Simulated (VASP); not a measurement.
# MoPd (P-6m2) in VASP: relaxation of shape and atoms at fixed volume with r2SCAN

Aim: the relaxation of shape and atoms at fixed volume of MoPd with r2SCAN.

Everything below comes from runs of VASP 6.6.1. Logs are shortened: lines on timing, memory, paths and dates and some standing lists are left out, and cuts for length are marked.

## (1) The cell of the first run

The structure is hexagonal, space group P-6m2 (No. 187). The conventional cell has a = 2.786 Å, b = 2.786 Å, c = 4.601 Å, α = 90.00°, β = 90.00°, γ = 120.00°. Within 3.7 Å of Mo (site symmetry -6m2) lie 6 Mo at 2.79 Å and 6 Pd at 2.81 Å. Within 3.7 Å of Pd (site symmetry -6m2) lie 6 Pd at 2.79 Å and 6 Mo at 2.81 Å.

## (2) Relaxation of shape and atoms at fixed volume, r2SCAN (volume scaled by 1.03)

POSCAR

```
MoPd
1.0
    2.7862626123      0.0000000000      0.0000000000
   -1.3931313062      2.4129742039      0.0000000000
    0.0000000000      0.0000000000      4.6012543080
Mo Pd
1 1
Direct
    0.6666666667      0.3333333333      0.5000000000
    0.3333333333      0.6666666667      0.0000000000
```

INCAR.step1

```
SYSTEM = MoPd
ALGO     = Normal         ! electronic algorithm
EDIFF    = 1E-5           ! SCF threshold, eV
EDIFFG   = -0.005         ! ionic threshold
ENCUT    = 550            ! plane-wave cutoff, eV
GGA      = PE             ! functional
GGA_COMPAT= .FALSE.      
IBRION   = 2              ! ionic algorithm
ISIF     = 3              ! what is computed and relaxed
ISMEAR   = 0              ! smearing method
LASPH    = .TRUE.         ! aspherical terms in the spheres
LCHARG   = .FALSE.        ! write CHGCAR
LREAL    = .FALSE.        ! projectors in reciprocal space
LWAVE    = .TRUE.         ! write WAVECAR
NELM     = 120            ! most SCF steps
NELMIN   = 4            
NSW      = 100            ! ionic steps
PREC     = Accurate       ! precision mode
SIGMA    = 0.1            ! smearing width, eV
```

INCAR.step2

```
SYSTEM = MoPd
ALGO     = Normal         ! electronic algorithm
EDIFF    = 1E-7           ! SCF threshold, eV
EDIFFG   = -0.01          ! ionic threshold
ENCUT    = 550            ! plane-wave cutoff, eV
GGA_COMPAT= .FALSE.      
IBRION   = 2              ! ionic algorithm
ISIF     = 4              ! what is computed and relaxed
ISMEAR   = 0              ! smearing method
ISTART   = 1            
LASPH    = .TRUE.         ! aspherical terms in the spheres
LCHARG   = .FALSE.        ! write CHGCAR
LMIXTAU  = .TRUE.       
LREAL    = .FALSE.        ! projectors in reciprocal space
LWAVE    = .FALSE.        ! write WAVECAR
METAGGA  = R2SCAN         ! meta-GGA
NELM     = 120            ! most SCF steps
NELMIN   = 4            
NSW      = 50             ! ionic steps
PREC     = Accurate       ! precision mode
SIGMA    = 0.1            ! smearing width, eV
```

KPOINTS

```
k-points
0
G
  18 18 10
  0 0 0
```

Potentials or basis: VASP PAW PBE potentials, release 64 (Mo_sv, Pd).

On the command line:

```bash
> cat potpaw_PBE.64/Mo_sv/POTCAR potpaw_PBE.64/Pd/POTCAR > POTCAR
> cp INCAR.step1 INCAR
> mpirun -np 1 vasp_std > vasp.out
> cp INCAR.step2 INCAR
> mpirun -np 1 vasp_std > vasp.out
```

OUTCAR:

```text
SYSTEM = MoPd
   EDIFF = 1E-7
   EDIFFG = -0.01
   ENCUT = 550
   IBRION = 2
   ISIF = 4
   ISMEAR = 0
   ISTART = 1
   LASPH = .TRUE.
   LREAL = .FALSE.
   METAGGA = R2SCAN
   NELM = 120
   NELMIN = 4
   NSW = 50
   PREC = Accurate

 ion  position               nearest neighbor table
   1  0.667  0.333  0.500-   2 2.81   2 2.81   2 2.81   2 2.81   2 2.81   2 2.81
   2  0.333  0.667  0.000-   1 2.81   1 2.81   1 2.81   1 2.81   1 2.81   1 2.81

  LATTYP: Found a hexagonal cell.
 ALAT       =     2.7862626123
 C/A-ratio  =     1.6514072606

  Lattice vectors:

 A1 = (   2.7862626123,   0.0000000000,   0.0000000000)
 A2 = (  -1.3931313062,   2.4129742039,   0.0000000000)
 A3 = (   0.0000000000,   0.0000000000,   4.6012543080)

Analysis of symmetry for initial positions (statically):
=====================================================================
 Subroutine PRICEL returns:
 Original cell was already a primitive cell.

 Routine SETGRP: Setting up the symmetry group for a
 hexagonal supercell.

 Subroutine GETGRP returns: Found 12 space group operations
 (whereof 12 operations were pure point group operations)
 out of a pool of 24 trial point group operations.

The static configuration has the point symmetry D_3h.

Analysis of symmetry for dynamics (positions and initial velocities):
=====================================================================
 Subroutine PRICEL returns:
 Original cell was already a primitive cell.

 Routine SETGRP: Setting up the symmetry group for a
 hexagonal supercell.

 Subroutine GETGRP returns: Found 12 space group operations
 (whereof 12 operations were pure point group operations)
 out of a pool of 24 trial point group operations.

The dynamic configuration has the point symmetry D_3h.

 Subroutine INISYM returns: Found 12 space group operations
 (whereof 12 operations are pure point group operations),
 and found     1 'primitive' translations

----------------------------------------------------------------------------------------

                                     Primitive cell

  volume of cell :      30.9351

  direct lattice vectors                    reciprocal lattice vectors
     2.786262612  0.000000000  0.000000000     0.358903714  0.207213156  0.000000000
    -1.393131306  2.412974204  0.000000000     0.000000000  0.414426312  0.000000000
     0.000000000  0.000000000  4.601254308     0.000000000  0.000000000  0.217332043

  length of vectors
     2.786262612  2.786262612  4.601254308     0.414426312  0.414426312  0.217332043

  position of ions in fractional coordinates (direct lattice)
     0.666666667  0.333333333  0.500000000
     0.333333333  0.666666667  0.000000000

  ion indices of the primitive-cell ions
   primitive index   ion index
                 1           1
                 2           2

----------------------------------------------------------------------------------------

 KPOINTS: k-points

Automatic generation of k-mesh.
 Grid dimensions read from file:
 generate k-points for:   18   18   10

 Generating k-lattice:

  Cartesian coordinates                     Fractional coordinates (reciprocal lattice)
     0.019939095  0.011511842  0.000000000     0.055555556  0.000000000  0.000000000
     0.000000000  0.023023684  0.000000000     0.000000000  0.055555556  0.000000000
     0.000000000  0.000000000  0.021733204     0.000000000  0.000000000  0.100000000

  Length of vectors
     0.023023684  0.023023684  0.021733204

  Shift w.r.t. Gamma in fractional coordinates (k-lattice)
     0.000000000  0.000000000  0.000000000

 Subroutine IBZKPT returns following result:
 ===========================================

 Found    222 irreducible k-points:

 Following reciprocal coordinates:
            Coordinates               Weight
  0.000000  0.000000  0.000000      1.000000
  0.055556  0.000000  0.000000      6.000000
  0.111111  0.000000  0.000000      6.000000
  0.166667  0.000000  0.000000      6.000000
  0.222222  0.000000  0.000000      6.000000
  0.277778  0.000000  0.000000      6.000000
[... 16 lines left out ...]
  0.333333  0.111111  0.000000     12.000000
  0.388889  0.111111  0.000000     12.000000
 [... further k-points ...]
   k-points           NKPTS =    222   k-points in BZ     NKDIM =    222   number of bands    NBANDS=     16
   number of dos      NEDOS =    301   number of ions     NIONS =      2
   total plane-waves  NPLWV =  20736
   dimension x,y,z NGX =    24 NGY =   24 NGZ =   36
   dimension x,y,z NGXF=    48 NGYF=   48 NGZF=   72
   ions per type =               1   1
   NGX,Y,Z   is equivalent  to a cutoff of  14.32, 14.32, 13.01 a.u.
   NGXF,Y,Z  is equivalent  to a cutoff of  28.64, 28.64, 26.01 a.u.
 SYSTEM =  MoPd
   PREC   = accura    normal or accurate (medium, high low for compatibility)
   ISTART =      1    job   : 0-new  1-cont  2-samecut
   ICHARG =      0    charge: 1-file 2-atom 10-const
   ISPIN  =      1    spin polarized calculation?
   LNONCOLLINEAR =      F non collinear calculations
   LSORBIT =      F    spin-orbit coupling
   LASPH  =      T    aspherical Exc in radial PAW
   ENCUT  =  550.0 eV  40.42 Ry    6.36 a.u.   5.33  5.33  8.80*2*pi/ulx,y,z
   NELM   =    120;   NELMIN=  4; NELMDL=  0     # of ELM steps
   EDIFF  = 0.1E-06   stopping-criterion for ELM
   LREAL  =      F    real-space projection
   EDIFFG = -.1E-01   stopping-criterion for IOM
   NSW    =     50    number of steps for IOM
   IBRION =      2    ionic relax: 0-MD 1-quasi-New 2-CG
   NFREE  =      1    steps in history (QN), initial steepest desc. (CG)
   ISIF   =      4    stress and relaxation
   ISYM   =      2    0-nonsym 1-usesym 2-fastsym
   POTIM  = 0.5000    time-step for ionic-motion
   TEBEG  =    0.0;   TEEND  =   0.0 temperature during run
   PSTRESS=    0.0 pullay stress
   NELECT =      24.0000    total number of electrons
   NUPDOWN=      -1.0000    fix difference up-down
   EMIN   =  10.00;   EMAX   =-10.00  energy-range for DOS
   EFERMI =   0.00;   METHOD = LEGACY
   ISMEAR =     0;   SIGMA  =   0.10  broadening in eV -4-tet -1-fermi 0-gaus
   EFERMI_NEDOS =   21; number of points for ismear=-14 and -15
   IALGO  =     38    algorithm
   IMIX   =      4    mixing-type and parameters
     AMIX     =   0.40;   BMIX     =  1.00
     AMIX_MAG =   1.60;   BMIX_MAG =  1.00
  volume/ion in A,a.u.               =      15.47       104.38
  Fermi-wavevector in a.u.,A,eV,Ry     =   1.504279  2.842674 30.787996  2.262854
  Thomas-Fermi vector in A             =   2.615279
   LORBIT       =      0    0 simple, 1 ext, 2 COOP (PROOUT), +10 PAW based schemes
   METAGGA = R2SCAN    functional components
   LHFCALC =     F    Hartree Fock is set to
   AEXX    =    0.0000 exact exchange contribution
   IVDW    =     0    specifies the selected vdW correction
   LEPSILON=     F    determine dielectric tensor
   LRPA    =     F    only Hartree local field effects (RPA)
 conjugate gradient relaxation of ions
 non-spin polarized calculation
 Gauss-broadening in eV      SIGMA  =   0.10
  energy-cutoff  :      550.00
  volume of cell :       30.94
 maximum number of plane-waves:       923
 NGX is ok and might be reduce to    24
   NGX = 11   NGY = 11   NGZ = 17

 number of electron      24.0000003 magnetization

 Free energy of the ion-electron system (eV)
  ---------------------------------------------------
  ext. energy  EPLUGINS =         0.00000000
  ---------------------------------------------------
  free energy    TOTEN  =       -48.86535175 eV

  energy without entropy =      -48.85931550  energy(sigma->0) =      -48.86233362

 E-fermi :  11.1277     XC(G=0): -14.3430

 val. band max:       11.1195730422   @ k =   0.3333   0.1667   0.4000
 cond. band min:      11.1325169048   @ k =   0.2222   0.0000   0.3000
 fundamental gap:      0.0129438625
 Fermi energy:        11.1277404236

 k-point     1 :       0.0000    0.0000    0.0000
  band No.  band energies     occupation
      1     -51.9299      2.00000
      2     -25.3735      2.00000
      3     -24.5463      2.00000
      4     -24.5463      2.00000
      5       3.4081      2.00000
      6       5.3141      2.00000
[... 8 lines left out ...]
     15      13.5360      0.00000
     16      13.5360      0.00000

 k-point     2 :       0.0556    0.0000    0.0000
  band No.  band energies     occupation
      1     -51.9241      2.00000
      2     -25.3682      2.00000
      3     -24.5850      2.00000
      4     -24.5550      2.00000
      5       3.5184      2.00000
      6       5.3939      2.00000
[... 8 lines left out ...]
     15      13.5315      0.00000
     16      13.9905      0.00000

 k-point     3 :       0.1111    0.0000    0.0000
  band No.  band energies     occupation
      1     -51.9074      2.00000
      2     -25.3528      2.00000
      3     -24.6956      2.00000
      4     -24.5799      2.00000
      5       3.8376      2.00000
      6       5.6112      2.00000
[... 8 lines left out ...]
     15      13.5181      0.00000
     16      14.9261      0.00000

 k-point     4 :       0.1667    0.0000    0.0000
  band No.  band energies     occupation
      1     -51.8818      2.00000
      2     -25.3291      2.00000
      3     -24.8627      2.00000
      4     -24.6178      2.00000
      5       4.3277      2.00000
      6       5.8898      2.00000
[... 8 lines left out ...]
     15      13.4960      0.00000
     16      16.0248      0.00000

 k-point     5 :       0.2222    0.0000    0.0000
  band No.  band energies     occupation
      1     -51.8501      2.00000
      2     -25.3000      2.00000
      3     -25.0639      2.00000
      4     -24.6640      2.00000
      5       4.9110      2.00000
      6       6.0804      2.00000
[... 8 lines left out ...]
     15      13.4664      0.00000
     16      17.1894      0.00000

 k-point     6 :       0.2778    0.0000    0.0000
  band No.  band energies     occupation
      1     -51.8161      2.00000
      2     -25.2738      2.00000
      3     -25.2688      2.00000
      4     -24.7128      2.00000
      5       5.4363      2.00000
      6       6.0744      2.00000
[... 8 lines left out ...]
     15      13.4326      0.00000
     16      18.3625      0.00000
[... 267 lines left out ...]
 k-point    21 :       0.2222    0.1111    0.0000
  band No.  band energies     occupation
      1     -51.8057      2.00000
      2     -25.2945      2.00000
      3     -25.2592      2.00000
      4     -24.7738      2.00000
      5       5.7340      2.00000
      6       6.3068      2.00000
[... 8 lines left out ...]
     15      13.4978      0.00000
     16      18.8647      0.00000

 k-point    22 :       0.2778    0.1111    0.0000
  band No.  band energies     occupation
      1     -51.7755      2.00000
      2     -25.4615      2.00000
      3     -25.2314      2.00000
      4     -24.8324      2.00000
      5       5.9680      2.00000
      6       6.2725      2.00000
[... 8 lines left out ...]
     15      14.3747      0.00000
     16      20.0028      0.00000

 k-point    23 :       0.3333    0.1111    0.0000
  band No.  band energies     occupation
      1     -51.7507      2.00000
      2     -25.5957      2.00000
      3     -25.2087      2.00000
      4     -24.8800      2.00000
      5       5.8547      2.00000
      6       6.1363      2.00000
[... 8 lines left out ...]
     15      15.1284      0.00000
     16      19.6273      0.00000

 k-point    24 :       0.3889    0.1111    0.0000
  band No.  band energies     occupation
      1     -51.7345      2.00000
      2     -25.6825      2.00000
      3     -25.1938      2.00000
      4     -24.9109      2.00000
      5       5.7419      2.00000
      6       5.9487      2.00000
[... 8 lines left out ...]
     15      15.6479      0.00000
     16      18.4165      0.00000

 [... further k-points ...]
[... 5 lines left out ...]
  --------------------------------------------------------------------------------------
  -------------------------------------------------------------------------------------
  Total       -1.1481937     -1.1481937     -1.1263790      0.0000000     -0.0000000      0.0000000
  in kB      -59.4668305    -59.4668305    -58.3370101      0.0000000     -0.0000000      0.0000000
  external PRESSURE =     -59.0902237 kB  Pullay stress =       0.0000000 kB

 VOLUME and BASIS-vectors are now :
 -----------------------------------------------------------------------------
  energy-cutoff  :      550.00
  volume of cell :       30.94
      direct lattice vectors                 reciprocal lattice vectors
     2.786262612  0.000000000  0.000000000     0.358903714  0.207213156  0.000000000
    -1.393131306  2.412974204  0.000000000     0.000000000  0.414426312  0.000000000
     0.000000000  0.000000000  4.601254308     0.000000000  0.000000000  0.217332043

 POSITION                                       TOTAL-FORCE (eV/Angst)
 -----------------------------------------------------------------------------------
      1.39313      0.80432      2.30063         0.000000     -0.000000      0.000000
     -0.00000      1.60865      0.00000        -0.000000      0.000000      0.000000
 -----------------------------------------------------------------------------------
    total drift:                               -0.000000      0.000000      0.000000

  FREE ENERGIE OF THE ION-ELECTRON SYSTEM (eV)
  ---------------------------------------------------
  free  energy   TOTEN  =       -48.8653517461 eV

  energy  without entropy=      -48.8593154983  energy(sigma->0) =      -48.86233362

 reached required accuracy - stopping structural energy minimisation
```

It took 13 min on 1 thread of Intel Xeon 8259CL, shared host; peak memory 0.27 GiB.

Results:

```
Free energy             : -48.8654 eV
Pressure after relaxing : -5.9 GPa
Band gap on the k mesh  : zero (band 12 reaches 12.31 eV, above the bottom of band 13 at 10.02 eV)
```

Final structure:
```
Mo Pd
1.0
     2.78626    0.00000    0.00000
    -1.39313    2.41297    0.00000
     0.00000    0.00000    4.60125
Mo Pd
1 1
Direct
  0.66667 0.33333 0.50000
  0.33333 0.66667 0.00000
```

Levels at points of the mesh, in eV from the Fermi level:
```csv
k point,band 10,band 11,band 12,band 13,band 14,band 15
"(0.00, 0.00, 0.00)",-2.27,-2.27,-0.60,-0.60,0.60,2.41
"(0.50, 0.00, 0.00)",-2.11,-1.06,-0.76,2.22,3.12,4.30
"(0.00, 0.00, 0.50)",-2.49,-2.49,-1.96,-0.10,-0.10,2.36
"(0.50, 0.00, 0.50)",-0.78,-0.69,1.02,1.35,2.49,3.63
```

Caveat: the relaxation stopped at its first step, so nothing moved; the PAW data sets were made with another functional, which shifts forces and pressure a little.
